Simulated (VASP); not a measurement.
Crystal: YSb.

```
Y Sb
1.0
     0.00000    3.05914    3.05914
     3.05914    0.00000    3.05914
     3.05914    3.05914    0.00000
Y Sb
1 1
Direct
  0.50000 0.50000 0.50000
  0.00000 0.00000 0.00000
```

Base run:

| Item | Value |
| --- | --- |
| Program | VASP 6.6.1 |
| Functional | PBE |
| Potentials or basis | VASP PAW PBE potentials, release 64 (Y_sv, Sb) |
| Cutoff | 520 eV |
| k mesh | 10 × 10 × 10 |
| Occupations | methfessel-paxton, width 0.1 eV |
| Spin | no spin polarisation |

Its results: pressure 2.7 GPa.

Task: The run is repeated on the same cell with these changes: functional from PBE to r2SCAN; further incar settings from ALGO = Fast; EDIFF = 1e-07 to ALGO = Normal; EDIFF = 1e-07. What comes out?

Result: Pressure 3.2 GPa.

Caveats: the PAW data sets were made with another functional, which shifts forces and pressure a little (some runs).

Wall times with 2 atoms in the input: PBE band structure, 30 s; r2SCAN band structure, 97 s. They ran on 4 MPI ranks of AMD EPYC 9R45 (Zen 5). Launch command: `mpirun -np 4 vasp_std > vasp.out`. Each time covers all that its run computed. The hosts were shared with other jobs.
